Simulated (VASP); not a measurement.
Here is a VASP 6.6.1 calculation.

Contents of INCAR:

```
SYSTEM = TiPd
PREC = Accurate
ENCUT = 520
EDIFF = 1E-6
ISMEAR = -1
SIGMA = 0.05
LREAL = .FALSE.
LASPH = .TRUE.
NELM = 60
ALGO = Normal
ISIF = 2
LWAVE = .FALSE.
LCHARG = .FALSE.
GGA = PS
NBANDS = 18
```

KPOINTS

```
Automatic mesh
0
G
  6 6 5
  0 0 0
```

The input POSCAR:

```
TiPd
1.0
    2.7536377186      0.0000000000      0.0000000000
    0.0000000000      2.7536377186      0.0000000000
    0.0000000000      0.0000000000      3.9385696233
Ti Pd
1 1
Direct
    0.0000000000      0.0000000000      0.0000000000
    0.5000000000      0.5000000000      0.5000000000
```

Potentials or basis: VASP PAW PBE potentials, release 64 (Ti_sv, Pd).

Launch:

```bash
$ cat potpaw_PBE.64/Ti_sv/POTCAR potpaw_PBE.64/Pd/POTCAR > POTCAR
$ mpirun -np 1 vasp_std > vasp.out
```

(1) Estimate the band gap on the k mesh.

(2) Predict the pressure.

Answers

(1) zero (bands 11 and 12 overlap by 3.40 eV).

(2) -0.2 GPa.

Caveat: the k points lie up to 0.38 Å⁻¹ apart, too coarse for converged energies and pressures of a metal; the PAW data sets were made with another functional, which shifts forces and pressure a little.

Time and hardware: the PBEsol single point behind this (2 atoms in its input) needed 21 s (wall time) on one MPI rank of Intel Xeon Platinum 8259CL (Skylake/Cascade Lake). The host was shared, so the time is rough.
